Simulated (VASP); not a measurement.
# LaNi2 (Fd-3m) in VASP: single point with PBEsol

Aim: the single point of LaNi2 with PBEsol.

All numbers are computed with VASP 6.6.1; they aren't measurements. Logs are shortened: lines on timing, memory, paths and dates and some standing lists are left out, and cuts for length are marked.

## (1) The cell of the first run

Symmetry: Fd-3m, No. 227, cubic system. Conventional cell: a = 7.255 Å, b = 7.255 Å, c = 7.255 Å, α = 90.00°, β = 90.00°, γ = 90.00°. Ni (site symmetry -3m) has 6 Ni at 2.57 Å and 6 La at 3.01 Å within 3.4 Å. La (site symmetry -43m) has 12 Ni at 3.01 Å and 4 La at 3.14 Å within 4.0 Å.

## (2) Single point, PBEsol

The input, POSCAR:

```
LaNi2
1.0
    0.0000000000      3.6275420000      3.6275420000
    3.6275420000      0.0000000000      3.6275420000
    3.6275420000      3.6275420000      0.0000000000
Ni La
4 2
Direct
    0.6250000000      0.6250000000      0.6250000000
    0.1250000000      0.6250000000      0.6250000000
    0.6250000000      0.6250000000      0.1250000000
    0.6250000000      0.1250000000      0.6250000000
    0.0000000000      0.0000000000      0.0000000000
    0.2500000000      0.2500000000      0.2500000000
```

The input, INCAR.step1:

```
SYSTEM = LaNi2
PREC = Accurate
ENCUT = 520
EDIFF = 1E-7
ISMEAR = -1
SIGMA = 0.0692
LREAL = .False.
LASPH = .True.
NELM = 100
ALGO = Normal
ISIF = 2
LWAVE = .False.
LCHARG = .True.
LMAXMIX = 6
GGA = PS
NBANDS = 40
```

The input, KPOINTS.step1:

```
regular mesh
0
Gamma
  8 8 8
  0 0 0
```

The input, INCAR.step2:

```
SYSTEM = LaNi2
PREC = Accurate
ENCUT = 520
EDIFF = 1E-7
ISMEAR = -5
SIGMA = 0.0692
LREAL = .False.
LASPH = .True.
NELM = 100
ALGO = Normal
ISIF = 2
LWAVE = .False.
LCHARG = .False.
LMAXMIX = 6
GGA = PS
LORBIT = 10
NBANDS = 40
NEDOS = 1001
ICHARG = 11
```

The input, KPOINTS.step2:

```
regular mesh
0
Gamma
  12 12 12
  0 0 0
```

Potentials or basis: VASP PAW PBE potentials, release 64 (Ni, La).

Run with:

```
cat potpaw_PBE.64/Ni/POTCAR potpaw_PBE.64/La/POTCAR > POTCAR
cp INCAR.step1 INCAR
cp KPOINTS.step1 KPOINTS
mpirun -np 1 vasp_std > vasp.out
cp INCAR.step2 INCAR
cp KPOINTS.step2 KPOINTS
mpirun -np 1 vasp_std > vasp.out
```

OUTCAR:

```text
SYSTEM = LaNi2
   PREC = Accurate
   ENCUT = 520
   EDIFF = 1E-7
   ISMEAR = -5
   LREAL = .False.
   LASPH = .True.
   NELM = 100
   ISIF = 2
   GGA = PS
   LORBIT = 10
   ICHARG = 11

 ion  position               nearest neighbor table
   1  0.625  0.625  0.625-   2 2.57   3 2.57   4 2.57   3 2.57   4 2.57   2 2.57   6 3.01   5 3.01
                             6 3.01   5 3.01   6 3.01   5 3.01
   2  0.125  0.625  0.625-   1 2.57   3 2.57   4 2.57   1 2.57   3 2.57   4 2.57   5 3.01   6 3.01
                             5 3.01   6 3.01   6 3.01   5 3.01
   3  0.625  0.625  0.125-   1 2.57   1 2.57   2 2.57   4 2.57   4 2.57   2 2.57   6 3.01   5 3.01
                             6 3.01   5 3.01   6 3.01   5 3.01
   4  0.625  0.125  0.625-   1 2.57   3 2.57   1 2.57   2 2.57   3 2.57   2 2.57   6 3.01   5 3.01
                             6 3.01   5 3.01   6 3.01   5 3.01
   5  0.000  0.000  0.000-   3 3.01   4 3.01   2 3.01   3 3.01   2 3.01   4 3.01   1 3.01   1 3.01
                             1 3.01   2 3.01   3 3.01   4 3.01   6 3.14   6 3.14   6 3.14   6 3.14
   6  0.250  0.250  0.250-   2 3.01   4 3.01   2 3.01   3 3.01   3 3.01   4 3.01   1 3.01   4 3.01
                             1 3.01   1 3.01   2 3.01   3 3.01   5 3.14   5 3.14   5 3.14   5 3.14

  LATTYP: Found a face centered cubic cell.
 ALAT       =     7.2550840000

  Lattice vectors:

 A1 = (   0.0000000000,   3.6275420000,   3.6275420000)
 A2 = (   3.6275420000,   0.0000000000,   3.6275420000)
 A3 = (   3.6275420000,   3.6275420000,   0.0000000000)

Analysis of symmetry for initial positions (statically):
=====================================================================
 Subroutine PRICEL returns:
 Original cell was already a primitive cell.

 Routine SETGRP: Setting up the symmetry group for a
 face centered cubic supercell.

 Subroutine GETGRP returns: Found 48 space group operations
 (whereof 24 operations were pure point group operations)
 out of a pool of 48 trial point group operations.

The static configuration has the point symmetry T_d .
 The point group associated with its full space group is O_h .

Analysis of symmetry for dynamics (positions and initial velocities):
=====================================================================
 Subroutine PRICEL returns:
 Original cell was already a primitive cell.

 Routine SETGRP: Setting up the symmetry group for a
 face centered cubic supercell.

 Subroutine GETGRP returns: Found 48 space group operations
 (whereof 24 operations were pure point group operations)
 out of a pool of 48 trial point group operations.

The dynamic configuration has the point symmetry T_d .
 The point group associated with its full space group is O_h .
[... 122 lines left out ...]
   EMIN   =  10.00;   EMAX   =-10.00  energy-range for DOS
   EFERMI =   0.00;   METHOD = LEGACY
   ISMEAR =    -5;   SIGMA  =   0.07  broadening in eV -4-tet -1-fermi 0-gaus
   EFERMI_NEDOS =   21; number of points for ismear=-14 and -15
   IALGO  =     38    algorithm
   IMIX   =      4    mixing-type and parameters
     AMIX     =   0.40;   BMIX     =  1.00
     AMIX_MAG =   1.60;   BMIX_MAG =  1.00
  volume/ion in A,a.u.               =      15.91       107.38
  Fermi-wavevector in a.u.,A,eV,Ry     =   1.417695  2.679056 27.345811  2.009860
  Thomas-Fermi vector in A             =   2.538899
   LORBIT       =     10    0 simple, 1 ext, 2 COOP (PROOUT), +10 PAW based schemes
   GGA     = PS    functional components
   LHFCALC =     F    Hartree Fock is set to
   AEXX    =    0.0000 exact exchange contribution
   IVDW    =     0    specifies the selected vdW correction
   LEPSILON=     F    determine dielectric tensor
   LRPA    =     F    only Hartree local field effects (RPA)
 non-spin polarized calculation
 Fermi weights with tetrahedron method with Bloechl corrections
  energy-cutoff  :      520.00
  volume of cell :       95.47
 maximum number of plane-waves:      2637
 NGX is ok and might be reduce to    40

 number of electron      61.9999960 magnetization

 Free energy of the ion-electron system (eV)
  ---------------------------------------------------
  ext. energy  EPLUGINS =         0.00000000
  ---------------------------------------------------
  free energy    TOTEN  =       -37.21766015 eV

  energy without entropy =      -37.21766015  energy(sigma->0) =      -37.21766015

 E-fermi :  10.5866     XC(G=0): -12.2684

 val. band max:       10.5809200260   @ k =  -0.2500   0.4167   0.1667
 cond. band min:      10.6144577141   @ k =   0.5000   0.0000   0.0000
 fundamental gap:      0.0335376881
 Fermi energy:        10.5866153149

 k-point     1 :       0.0000    0.0000    0.0000
  band No.  band energies     occupation
      1     -21.9619      2.00000
      2     -21.1013      2.00000
      3      -6.2471      2.00000
      4      -6.2471      2.00000
      5      -6.2471      2.00000
      6      -4.9080      2.00000
[... 1021 lines left out ...]
     39      12.8832      0.00000
     40      12.9984      0.00000

 [... further k-points ...]
[... 5 lines left out ...]
  --------------------------------------------------------------------------------------
  -------------------------------------------------------------------------------------
  Total       -0.0872324     -0.0872324     -0.0872324      0.0000000      0.0000000      0.0000000
  in kB       -1.4639329     -1.4639329     -1.4639329      0.0000000      0.0000000      0.0000000
  external PRESSURE =      -1.4639329 kB  Pullay stress =       0.0000000 kB

 VOLUME and BASIS-vectors are now :
 -----------------------------------------------------------------------------
  energy-cutoff  :      520.00
  volume of cell :       95.47
      direct lattice vectors                 reciprocal lattice vectors
     0.000000000  3.627542000  3.627542000    -0.137834379  0.137834379  0.137834379
     3.627542000  0.000000000  3.627542000     0.137834379 -0.137834379  0.137834379
     3.627542000  3.627542000  0.000000000     0.137834379  0.137834379 -0.137834379

 POSITION                                       TOTAL-FORCE (eV/Angst)
 -----------------------------------------------------------------------------------
      4.53443      4.53443      4.53443         0.000000      0.000000     -0.000000
      4.53443      2.72066      2.72066         0.000000      0.000000     -0.000000
      2.72066      2.72066      4.53443         0.000000      0.000000     -0.000000
      2.72066      4.53443      2.72066         0.000000      0.000000     -0.000000
      0.00000      0.00000      0.00000         0.000000      0.000000      0.000000
      1.81377      1.81377      1.81377        -0.000000     -0.000000     -0.000000
 -----------------------------------------------------------------------------------
    total drift:                                0.000000      0.000000      0.000000

  FREE ENERGIE OF THE ION-ELECTRON SYSTEM (eV)
  ---------------------------------------------------
  free  energy   TOTEN  =       -37.2176601528 eV

  energy  without entropy=      -37.2176601528  energy(sigma->0) =      -37.21766015

 total charge

# of ion       s       p       d       f       tot
--------------------------------------------------
    1        0.521   0.408   8.350   0.000   9.279
    2        0.521   0.408   8.350   0.000   9.279
    3        0.521   0.408   8.350   0.000   9.279
    4        0.521   0.408   8.350   0.000   9.279
    5        2.099   5.538   1.005   0.227   8.869
    6        2.099   5.538   1.005   0.227   8.869
--------------------------------------------------
tot          6.281  12.710  35.408   0.454  54.854
```

OSZICAR.step1:

```text
N       E                     dE             d eps       ncg     rms          rms(c)
DAV:   1     0.533280972478E+03    0.53328E+03   -0.23229E+04  2352   0.254E+03
DAV:   2     0.649001343067E+02   -0.46838E+03   -0.44233E+03  2784   0.403E+02
DAV:   3    -0.318625348160E+02   -0.96763E+02   -0.91166E+02  3296   0.201E+02
[... 23 lines left out ...]
DAV:  27    -0.372447245314E+02   -0.12357E-05   -0.47454E-06  4408   0.197E-02    0.117E-02
DAV:  28    -0.372447227533E+02    0.17781E-05   -0.36290E-06  4160   0.213E-02    0.598E-03
DAV:  29    -0.372447225128E+02    0.24049E-06   -0.15714E-06  4296   0.112E-02    0.361E-03
DAV:  30    -0.372447222935E+02    0.21934E-06   -0.52236E-08  1848   0.218E-03    0.254E-03
DAV:  31    -0.372447222445E+02    0.48924E-07   -0.42054E-08  1840   0.306E-03
   1 F= -.37244722E+02 E0= -.37216444E+02  d E =-.565575E-01
```

Run time: 12 min. Hardware: 1 thread of Intel Xeon Platinum 8259CL at 2.50GHz (Skylake/Cascade Lake), shared host; peak memory 0.41 GiB.

Results:

- Valence electrons inside the program's atomic spheres: Ni 9.28; La 8.87

Caveat: the PAW data sets were made with another functional, which shifts forces and pressure a little; spin-orbit coupling is left out, which moves the levels of the heavy elements; tetrahedron occupations give inexact forces and stress in metals.
